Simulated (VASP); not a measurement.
# CuBiSeO: the band gap up a ladder of functionals, part 2 of 5

How does the gap of CuBiSeO depend on the functional? The start is a computed cell from the Materials Project.

VASP 6.6.1, plane waves and PAW; the level of theory is named at each step.

Still holding for the runs below: Spin-orbit coupling is off here; with elements this heavy it splits and shifts levels by tenths of an eV or more.

So far, least gap on mesh and path (eV): step 2 (bands, level LDA, k 4×4×2) 0.113.

### Step 3. Bands with r2SCAN, k 4×4×2

This step: r2SCAN; plane waves and PAW (Cu, Bi_d, Se, O) (VASP 6.6.1).

r2SCAN adds the kinetic-energy density, costs more than a GGA and is run with LASPH.

The input, INCAR:

```
SYSTEM = CuBiSeO
PREC = Accurate
ENCUT = 520
EDIFF = 1E-06
NELM = 100
ISMEAR = 0
SIGMA = 0.02
LREAL = .FALSE.
ALGO = Normal
METAGGA = R2SCAN
LASPH = .TRUE.
NBANDS = 59
LORBIT = 11
LWAVE = .FALSE.
LCHARG = .FALSE.
KPAR = 4
NCORE = 2
```

The input, POSCAR:

```
CuBiSeO
1.0
    3.9497130000      0.0000000000      0.0000000000
    0.0000000000      3.9497130000      0.0000000000
    0.0000000000      0.0000000000      9.0675050000
Cu Bi Se O
2 2 2 2
Direct
    0.0000000000      0.0000000000      0.5000000000
    0.5000000000      0.5000000000      0.5000000000
    0.0000000000      0.5000000000      0.8601790000
    0.5000000000      0.0000000000      0.1398210000
    0.5000000000      0.0000000000      0.6728240000
    0.0000000000      0.5000000000      0.3271760000
    0.5000000000      0.5000000000      0.0000000000
    0.0000000000      0.0000000000      0.0000000000
```

The input, KPOINTS:

```
Automatic mesh
0
Gamma
4 4 2
0 0 0
```

The input, KPOINTS_OPT:

```
Line mode
12
Line-mode
Reciprocal
  0.00000000   0.00000000   0.00000000 GAMMA
  0.00000000   0.50000000   0.00000000 X

  0.00000000   0.50000000   0.00000000 X
  0.50000000   0.50000000   0.00000000 M

  0.50000000   0.50000000   0.00000000 M
  0.00000000   0.00000000   0.00000000 GAMMA

  0.00000000   0.00000000   0.00000000 GAMMA
  0.00000000   0.00000000   0.50000000 Z

  0.00000000   0.00000000   0.50000000 Z
  0.00000000   0.50000000   0.50000000 R

  0.00000000   0.50000000   0.50000000 R
  0.50000000   0.50000000   0.50000000 A

  0.50000000   0.50000000   0.50000000 A
  0.00000000   0.00000000   0.50000000 Z

  0.00000000   0.50000000   0.00000000 X
  0.00000000   0.50000000   0.50000000 R

  0.50000000   0.50000000   0.00000000 M
  0.50000000   0.50000000   0.50000000 A
```

The projector-augmented-wave data sets are Cu, Bi_d, Se and O (PBE family, release 64).

Started as:

```
$ mpirun -np 8 vasp_std
```

Numbers of over 12 decimals in the logs are rounded to 6 here.

The program printed:

```text
[banner, memory and clock lines left out]
running    8 mpi-ranks, on    1 nodes
 distrk:  each k-point on    2 cores,    4 groups
 distr:  one band on    2 cores,    1 groups

 POSCAR found type information on POSCAR CuBiSeO
 POSCAR found :  4 types and       8 ions
 [... a notice as in an earlier step ...]

 LDA part: xc-table for (None), standard interpolation
 POSCAR, INCAR and KPOINTS ok, starting setup
 FFT: planning ... GRIDC
 FFT: planning ... GRID_SOFT
 FFT: planning ... GRID
 WAVECAR not read
 entering main loop
       N       E                     dE             d eps       ncg     rms          rms(c)
DAV:   1     0.745537459202E+03    0.74554E+03   -0.34260E+04  1448   0.169E+03
DAV:   2    -0.394834488549E+02   -0.78502E+03   -0.72917E+03  1424   0.471E+02
DAV:   3    -0.195616427500E+03   -0.15613E+03   -0.14679E+03  1576   0.201E+02
DAV:   4    -0.206627677446E+03   -0.11011E+02   -0.10817E+02  1818   0.573E+01
DAV:   5    -0.207102697173E+03   -0.47502E+00   -0.47470E+00  2248   0.126E+01    0.150E+01
DAV:   6    -0.186969789680E+03    0.20133E+02   -0.33332E+01  1984   0.868E+01    0.103E+01
DAV:   7    -0.184897612514E+03    0.20722E+01   -0.10551E+01  1832   0.575E+01    0.424E+00
DAV:   8    -0.184961769019E+03   -0.64157E-01   -0.10491E+00  2176   0.718E+00    0.236E+00
DAV:   9    -0.185012113885E+03   -0.50345E-01   -0.29558E-01  2056   0.497E+00    0.935E-01
DAV:  10    -0.185004458917E+03    0.76550E-02   -0.14184E-01  1888   0.521E+00    0.503E-01
DAV:  11    -0.185002763972E+03    0.16949E-02   -0.17716E-02  2048   0.226E+00    0.125E-01
DAV:  12    -0.185003144756E+03   -0.38078E-03   -0.28279E-03  2112   0.378E-01    0.625E-02
DAV:  13    -0.185003288563E+03   -0.14381E-03   -0.60038E-04  2104   0.246E-01    0.310E-02
DAV:  14    -0.185003292853E+03   -0.42896E-05   -0.15048E-04  2008   0.156E-01    0.138E-02
DAV:  15    -0.185003292472E+03    0.38066E-06   -0.21525E-05  2080   0.530E-02    0.346E-03
DAV:  16    -0.185003292008E+03    0.46406E-06   -0.24078E-06  1440   0.810E-03
   1 F= -.18500329E+03 E0= -.18500329E+03  d E =-.863861E-18
 Start KPOINTS_OPT (optional k-point list driver)
k-point batch [1-12\108]
       N       E                     dE             ncg
DAV:   1     0.771691360147E+04   -0.38774E+04     1464
DAV:   2    -0.152347092848E+04   -0.92404E+04     1416
DAV:   3    -0.338948407719E+04   -0.18660E+04     1549
DAV:   4    -0.352125588415E+04   -0.13177E+03     1832
DAV:   5    -0.352648129835E+04   -0.52254E+01     2112
DAV:   6    -0.352665988258E+04   -0.17858E+00     2205
DAV:   7    -0.352666425371E+04   -0.43711E-02     2088
DAV:   8    -0.352666456595E+04   -0.31224E-03     2338
DAV:   9    -0.352666457544E+04   -0.94967E-05     1864
DAV:  10    -0.352666457593E+04   -0.48464E-06     1136
[...]
k-point batch [97-108\108]
       N       E                     dE             ncg
DAV:   1     0.747227763596E+04   -0.25389E+05     1432
DAV:   2    -0.177934919586E+04   -0.92516E+04     1432
DAV:   3    -0.358595784416E+04   -0.18066E+04     1662
DAV:   4    -0.369569483534E+04   -0.10974E+03     1784
DAV:   5    -0.370030285262E+04   -0.46080E+01     2232
DAV:   6    -0.370042883624E+04   -0.12598E+00     2208
DAV:   7    -0.370043226590E+04   -0.34297E-02     2208
DAV:   8    -0.370043246037E+04   -0.19447E-03     2256
DAV:   9    -0.370043246979E+04   -0.94205E-05     1952
DAV:  10    -0.370043247032E+04   -0.52607E-06     1224
```

Run time: 2.3 min. Hardware: 8 MPI ranks of Intel Xeon 6975P-C (Granite Rapids), shared host; peak memory 1.9 GiB; 16 min of CPU time.

Parts of OUTCAR (step 3):

```text
 Found     12 irreducible k-points:

   NELECT =      76.0000    total number of electrons

 E-fermi :   6.8009

 k-point     1 :       0.0000    0.0000    0.0000
  band No.  band energies     occupation
    ...
     34       5.3767      2.00000
     35       5.5869      2.00000
     36       5.9185      2.00000
     37       6.3526      2.00000
     38       6.3526      2.00000
     39       7.2220      0.00000
     40       7.9030      0.00000
     41      10.0783      0.00000
     42      10.0783      0.00000
     43      10.6241      0.00000
    ...

 k-point     2 :       0.2500    0.0000    0.0000
  band No.  band energies     occupation
    ...
     34       5.0891      2.00000
     35       5.8965      2.00000
     36       6.0887      2.00000
     37       6.3280      2.00000
     38       6.5143      2.00000
     39       8.4018      0.00000
     40       8.8636      0.00000
     41       8.9931      0.00000
     42       9.7574      0.00000
     43       9.8118      0.00000
    ...

  Total       -1.8886006     -1.8886006     -1.7447463      0.0000000      0.0000000      0.0000000
  in kB      -21.3910366    -21.3910366    -19.7616856      0.0000000      0.0000000      0.0000000
  external PRESSURE =     -20.8479196 kB  Pullay stress =       0.0000000 kB

 POSITION                                       TOTAL-FORCE (eV/Angst)
 -----------------------------------------------------------------------------------
      0.00000      0.00000      4.53375        -0.000000     -0.000000      0.000000
      1.97486      1.97486      4.53375         0.000000     -0.000000      0.000000
      0.00000      1.97486      7.79968        -0.000000      0.000000      0.173653
      1.97486      0.00000      1.26783         0.000000     -0.000000     -0.173653
      1.97486      0.00000      6.10083        -0.000000     -0.000000     -0.045193
      0.00000      1.97486      2.96667        -0.000000      0.000000      0.045193
      1.97486      1.97486      0.00000         0.000000     -0.000000      0.000000
      0.00000      0.00000      0.00000        -0.000000      0.000000      0.000000
 -----------------------------------------------------------------------------------
    total drift:                                0.000000      0.000000      0.000000

  FREE ENERGIE OF THE ION-ELECTRON SYSTEM (eV)
  ---------------------------------------------------
  free  energy   TOTEN  =      -185.0032920079 eV

  energy  without entropy=     -185.0032920079  energy(sigma->0) =     -185.00329201

 total charge
# of ion       s       p       d       tot
------------------------------------------
    1        0.331   0.310   9.313   9.954
    2        0.331   0.310   9.313   9.954
    3        1.608   0.839   9.997  12.444
    4        1.608   0.839   9.997  12.444
    5        1.437   2.422   0.047   3.906
    6        1.437   2.422   0.047   3.906
    7        1.582   3.419   0.000   5.001
    8        1.582   3.419   0.000   5.001
--------------------------------------------------
tot          9.918  13.981  38.712  62.611

[... 9 parts as in an earlier step ...]

[... 5 further parts left out ...]
```

The PAW data sets were made with PBE, which is usual practice but a small mismatch for other functionals. At this level the cell is under a tension of 2.1 GPa, so at these settings it is away from equilibrium.

Numbers from this step:

| Property | Result |
| --- | --- |
| SCF cycles | 16 |
| free energy (TOTEN) | -185.0033 eV |
| Fermi energy | 6.801 eV |
| pressure | -2.085 GPa |
| least gap on mesh and path | 0.5165 eV |
| least direct gap on mesh and path | 0.5819 eV |
| valence top at k | 0.1818, 0.1818, 0 |
| conduction bottom at k | 0, 0, 0 |

Electronic bands along the path, in eV, zero at the valence-band top; v1 is the highest filled band, c1 the lowest empty one:

```tsv
point	v4	v3	v2	v1	c1	c2	c3	c4
Γ	-1.12	-0.79	-0.35	-0.35	0.52	1.20	3.37	3.37
0.55 of the way	-0.76	-0.63	-0.38	-0.17	1.66	2.27	2.46	3.00
X	-0.63	-0.63	-0.25	-0.25	2.14	2.14	3.21	3.21
0.55 of the way	-1.33	-1.33	-0.97	-0.97	1.98	1.98	2.79	2.79
M	-1.67	-1.67	-1.13	-1.13	0.87	0.87	2.84	2.84
0.55 of the way	-1.01	-0.97	-0.65	-0.20	1.47	2.55	2.83	2.87
Γ	-1.12	-0.79	-0.35	-0.35	0.52	1.20	3.37	3.37
0.45 of the way	-1.12	-0.79	-0.23	-0.23	0.55	0.92	3.01	3.01
Z	-1.12	-0.74	-0.06	-0.06	0.53	0.62	2.66	2.66
0.45 of the way	-0.93	-0.78	-0.53	-0.02	1.80	1.93	2.81	2.97
R	-0.58	-0.58	-0.27	-0.27	2.00	2.00	3.27	3.27
0.45 of the way	-1.19	-1.19	-0.67	-0.67	1.54	1.54	3.52	3.52
A	-1.67	-1.67	-0.96	-0.96	1.81	1.81	2.74	2.74
0.45 of the way	-1.27	-0.97	-0.93	-0.37	1.22	2.69	2.77	3.23
Z	-1.12	-0.74	-0.06	-0.06	0.53	0.62	2.66	2.66
jump to X	-0.63	-0.63	-0.25	-0.25	2.14	2.14	3.21	3.21
0.45 of the way	-0.61	-0.61	-0.26	-0.26	2.07	2.07	3.24	3.24
R	-0.58	-0.58	-0.27	-0.27	2.00	2.00	3.27	3.27
jump to M	-1.67	-1.67	-1.13	-1.13	0.87	0.87	2.84	2.84
0.55 of the way	-1.67	-1.67	-1.02	-1.02	1.28	1.28	3.03	3.03
A	-1.67	-1.67	-0.96	-0.96	1.81	1.81	2.74	2.74
```

Of the projections kept (Cu, Bi, Se, O), the largest for each band there; the rest of the weight can lie on other orbitals:

```tsv
point	v4	v3	v2	v1	c1	c2	c3	c4
Γ	Cu 1.00	Cu 0.59	Cu 0.60	Cu 0.60	Bi 0.70	Bi 0.65	Bi 0.63	Bi 0.63
X	Cu 0.72	Cu 0.72	Cu 0.63	Cu 0.63	Bi 0.38	Bi 0.38	Bi 0.76	Bi 0.76
M	Cu 1.00	Cu 1.00	Cu 0.92	Cu 0.92	Bi 0.46	Bi 0.46	Bi 0.43	Bi 0.43
Γ	Cu 1.00	Cu 0.59	Cu 0.60	Cu 0.60	Bi 0.70	Bi 0.65	Bi 0.63	Bi 0.63
Z	Cu 1.00	Se 0.49	Cu 0.58	Cu 0.58	Bi 0.70	Bi 0.60	Bi 0.72	Bi 0.72
R	Cu 0.70	Cu 0.70	Cu 0.63	Cu 0.63	Bi 0.41	Bi 0.41	Bi 0.75	Bi 0.75
```

Force by atom:

```tsv
atom	x (eV/Å)	y (eV/Å)	z (eV/Å)	size
Cu1	0.000	0.000	0.000	0.000
Cu2	0.000	0.000	0.000	0.000
Bi3	0.000	0.000	0.174	0.174
Bi4	0.000	0.000	-0.174	0.174
Se5	0.000	0.000	-0.045	0.045
Se6	0.000	0.000	0.045	0.045
O7	0.000	0.000	0.000	0.000
O8	0.000	0.000	0.000	0.000
```

The gap is 0.52 eV, indirect. Against LDA that is +0.40 eV; this run took 2.9 times the core time.

### Step 4. Bands with TB-mBJ, k 4×4×2

This step: TB-mBJ; plane waves and PAW (Cu, Bi_d, Se, O) (VASP 6.6.1).

TB-mBJ is a local potential fitted to gaps: it costs far less than a hybrid but gives no energy.

Edit INCAR of step 3 so:

```diff
@@ -4,3 +4,3 @@
 EDIFF = 1E-06
-NELM = 100
+NELM = 150
 ISMEAR = 0
@@ -9,3 +9,3 @@
 ALGO = Normal
-METAGGA = R2SCAN
+METAGGA = MBJ
 LASPH = .TRUE.
```

POSCAR is that of step 3.

KPOINTS is that of step 3.

KPOINTS_OPT is that of step 3.

Started as:

```
$ mpirun -np 8 vasp_std
```

The program printed:

```text
[... set-up lines as in an earlier step ...]
 entering main loop
       N       E                     dE             d eps       ncg     rms          rms(c)
DAV:   1     0.373674740896E+04    0.37367E+04   -0.32943E+04  1440   0.162E+03
DAV:   2     0.297023975980E+04   -0.76651E+03   -0.71268E+03  1424   0.450E+02
DAV:   3     0.282262413726E+04   -0.14762E+03   -0.13731E+03  1581   0.192E+02
DAV:   4     0.281133051205E+04   -0.11294E+02   -0.10962E+02  1893   0.564E+01
[...]
DAV:  82     0.282928121374E+04   -0.50776E-04   -0.22860E-09   744   0.334E-04    0.122E-04
DAV:  83     0.282928116738E+04   -0.46358E-04   -0.16202E-09   741   0.266E-04    0.888E-05
DAV:  84     0.282928116646E+04   -0.91604E-06   -0.85241E-10   744   0.193E-04
   1 F= 0.28292812E+04 E0= 0.28292812E+04  d E =-.950101E-43
 Start KPOINTS_OPT (optional k-point list driver)
k-point batch [1-12\108]
       N       E                     dE             ncg
DAV:   1     0.817596078578E+04   -0.34183E+04     1456
DAV:   2    -0.834574874827E+03   -0.90105E+04     1416
DAV:   3    -0.264540894638E+04   -0.18108E+04     1541
DAV:   4    -0.277224274599E+04   -0.12683E+03     1832
[...]
DAV:   8    -0.277966733399E+04   -0.45471E-03     2392
DAV:   9    -0.277966735427E+04   -0.20281E-04     2216
DAV:  10    -0.277966735473E+04   -0.45697E-06     1248
[...]
k-point batch [97-108\108]
       N       E                     dE             ncg
DAV:   1     0.797291192681E+04   -0.24889E+05     1456
DAV:   2    -0.106348929723E+04   -0.90364E+04     1440
DAV:   3    -0.282600882030E+04   -0.17625E+04     1638
DAV:   4    -0.293161059632E+04   -0.10560E+03     1792
[...]
DAV:   8    -0.293849557233E+04   -0.40906E-03     2248
DAV:   9    -0.293849558572E+04   -0.13389E-04     2224
DAV:  10    -0.293849558630E+04   -0.57668E-06     1232
```

Wall time 1.8 min (8 MPI ranks); peak memory 2 GiB; 13 min of CPU time.

Parts of OUTCAR (step 4):

```text
  Total     -298.2373544   -298.2373544   -296.8334666      0.0000000      0.0000000      0.0000000
  in kB    -3377.9540529  -3377.9540529  -3362.0530657      0.0000000      0.0000000      0.0000000
  external PRESSURE =   -3372.6537238 kB  Pullay stress =       0.0000000 kB

 POSITION                                       TOTAL-FORCE (eV/Angst)
 -----------------------------------------------------------------------------------
      0.00000      0.00000      4.53375         0.000000      0.000000     -0.000000
      1.97486      1.97486      4.53375        -0.000000     -0.000000     -0.000000
      0.00000      1.97486      7.79968        -0.000000     -0.000000     -0.045378
      1.97486      0.00000      1.26783         0.000000     -0.000000      0.045378
      1.97486      0.00000      6.10083        -0.000000     -0.000000      2.579595
      0.00000      1.97486      2.96667        -0.000000     -0.000000     -2.579595
      1.97486      1.97486      0.00000        -0.000000      0.000000     -0.000000
      0.00000      0.00000      0.00000        -0.000000     -0.000000     -0.000000
 -----------------------------------------------------------------------------------
    total drift:                                0.000000      0.000000      0.000000

  FREE ENERGIE OF THE ION-ELECTRON SYSTEM (eV)
  ---------------------------------------------------
  free  energy   TOTEN  =      2829.2811664642 eV

  energy  without entropy=     2829.2811664642  energy(sigma->0) =     2829.28116646

[... 2 parts as in an earlier step ...]

[... 1 further part left out ...]
[key lines of the parts left out:]
E-fermi :   7.4754
```

This functional is a potential without an energy, so its energies, forces and stress mean nothing and are not read.

Electronic bands along the path, in eV, zero at the valence-band top; v1 is the highest filled band, c1 the lowest empty one:

```tsv
point	v4	v3	v2	v1	c1	c2	c3	c4
Γ	-0.90	-0.66	-0.31	-0.31	0.73	1.45	3.46	3.46
0.55 of the way	-0.66	-0.52	-0.32	-0.17	1.90	2.53	2.58	3.13
X	-0.52	-0.52	-0.25	-0.25	2.31	2.31	3.26	3.26
0.55 of the way	-1.14	-1.14	-0.79	-0.79	2.11	2.11	2.86	2.86
M	-1.41	-1.41	-0.92	-0.92	1.15	1.15	2.87	2.87
0.55 of the way	-0.85	-0.82	-0.54	-0.15	1.70	2.75	2.92	3.02
Γ	-0.90	-0.66	-0.31	-0.31	0.73	1.45	3.46	3.46
0.45 of the way	-0.90	-0.66	-0.21	-0.21	0.76	1.22	3.16	3.16
Z	-0.90	-0.64	-0.08	-0.08	0.82	0.89	2.86	2.86
0.45 of the way	-0.79	-0.62	-0.42	-0.06	1.99	2.07	2.94	3.13
R	-0.48	-0.48	-0.26	-0.26	2.19	2.19	3.32	3.32
0.45 of the way	-1.02	-1.02	-0.56	-0.56	1.69	1.69	3.68	3.68
A	-1.41	-1.41	-0.78	-0.78	1.97	1.97	2.91	2.91
0.45 of the way	-1.10	-0.79	-0.75	-0.31	1.39	2.82	2.96	3.30
Z	-0.90	-0.64	-0.08	-0.08	0.82	0.89	2.86	2.86
jump to X	-0.52	-0.52	-0.25	-0.25	2.31	2.31	3.26	3.26
0.45 of the way	-0.50	-0.50	-0.26	-0.26	2.26	2.26	3.29	3.29
R	-0.48	-0.48	-0.26	-0.26	2.19	2.19	3.32	3.32
jump to M	-1.41	-1.41	-0.92	-0.92	1.15	1.15	2.87	2.87
0.55 of the way	-1.41	-1.41	-0.83	-0.83	1.51	1.51	3.03	3.03
A	-1.41	-1.41	-0.78	-0.78	1.97	1.97	2.91	2.91
```

Of the projections kept (Cu, Bi, Se, O), the largest for each band there; the rest of the weight can lie on other orbitals:

```tsv
point	v4	v3	v2	v1	c1	c2	c3	c4
Γ	Cu 1.00	Cu 0.63	Cu 0.65	Cu 0.65	Bi 0.70	Bi 0.66	Bi 0.66	Bi 0.66
X	Cu 0.76	Cu 0.76	Cu 0.67	Cu 0.67	Bi 0.41	Bi 0.41	Bi 0.76	Bi 0.76
M	Cu 1.00	Cu 1.00	Cu 0.93	Cu 0.93	Bi 0.49	Bi 0.49	Bi 0.44	Bi 0.44
Γ	Cu 1.00	Cu 0.63	Cu 0.65	Cu 0.65	Bi 0.70	Bi 0.66	Bi 0.66	Bi 0.66
Z	Cu 1.00	Cu 0.52	Cu 0.63	Cu 0.63	Bi 0.61	Bi 0.69	Bi 0.73	Bi 0.73
R	Cu 0.75	Cu 0.75	Cu 0.67	Cu 0.67	Bi 0.44	Bi 0.44	Bi 0.76	Bi 0.76
```

The gap is 0.73 eV, indirect. Against LDA that is +0.62 eV; this run took 2.2 times the core time.

(Part 2 of 5 ends here.)

[Lines on the potential files, build, host, timing and source positions are cut from VASP's logs without a mark.]

[Logs are printed without paths, hosts, clocks, repeated set-up lines and the standing remarks that a program may print on its own settings, such as how far it seeks lower states.]

[Hosts, paths, dates, database ids (printed as entryN), source tags and the programs' standing remarks are cut or masked in the printed files.]

[A measured line is paired with the nearest computed mode of its activity, which favours agreement.]

[In band tables of VASP the shares of atoms and orbitals are scaled to a sum of 1 inside the atoms' spheres.]
